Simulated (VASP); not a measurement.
A run of VASP 6.6.1:

INCAR

```
PREC = Accurate
ENCUT = 520
EDIFF = 1E-7
ISMEAR = -1
SIGMA = 0.05
LREAL = F
LASPH = T
NELM = 100
ALGO = Normal
ISIF = 2
LWAVE = F
LCHARG = F
LDIPOL = T
IDIPOL = 3
DIPOL = 0.5 0.5 0.500
GGA = PE
NBANDS = 34
```

The input KPOINTS:

```
regular mesh
0
Gamma
  6 4 1
```

Contents of POSCAR:

```
InTe2
1.0
    4.4741830000      0.0000000000      0.0000000000
    0.0000000000      6.4487166250      0.0000000000
    0.0000000000      0.0000000000     21.7067840950
Te In
4 2
Direct
    0.5000000000      0.4731835000      0.3455141014
    0.0000000000      0.0234335000      0.4397192934
    0.5000000000      0.5234335000      0.5602807066
    0.0000000000      0.9731835000      0.6544858986
    0.5000000000      0.7400540000      0.4451927288
    0.0000000000      0.2400540000      0.5548072712
```

Potentials or basis: VASP PAW PBE potentials, release 64 (Te, In_d).

The run is started by

```bash
$ cat potpaw_PBE.64/Te/POTCAR potpaw_PBE.64/In_d/POTCAR > POTCAR
$ mpirun -np 1 vasp_std > vasp.out
```

Hardware: 1 thread of Intel(R) Xeon(R) Platinum 8375C CPU @ 2.90GHz (Ice Lake) (shared host).

Question: How long does it take, and how much memory?

Answer: Run time: 6.9 min on 1 thread of Intel(R) Xeon(R) Platinum 8375C CPU @ 2.90GHz (Ice Lake) (shared host), peak memory 0.7 GiB. Counts: scf iterations 24, k points 12.
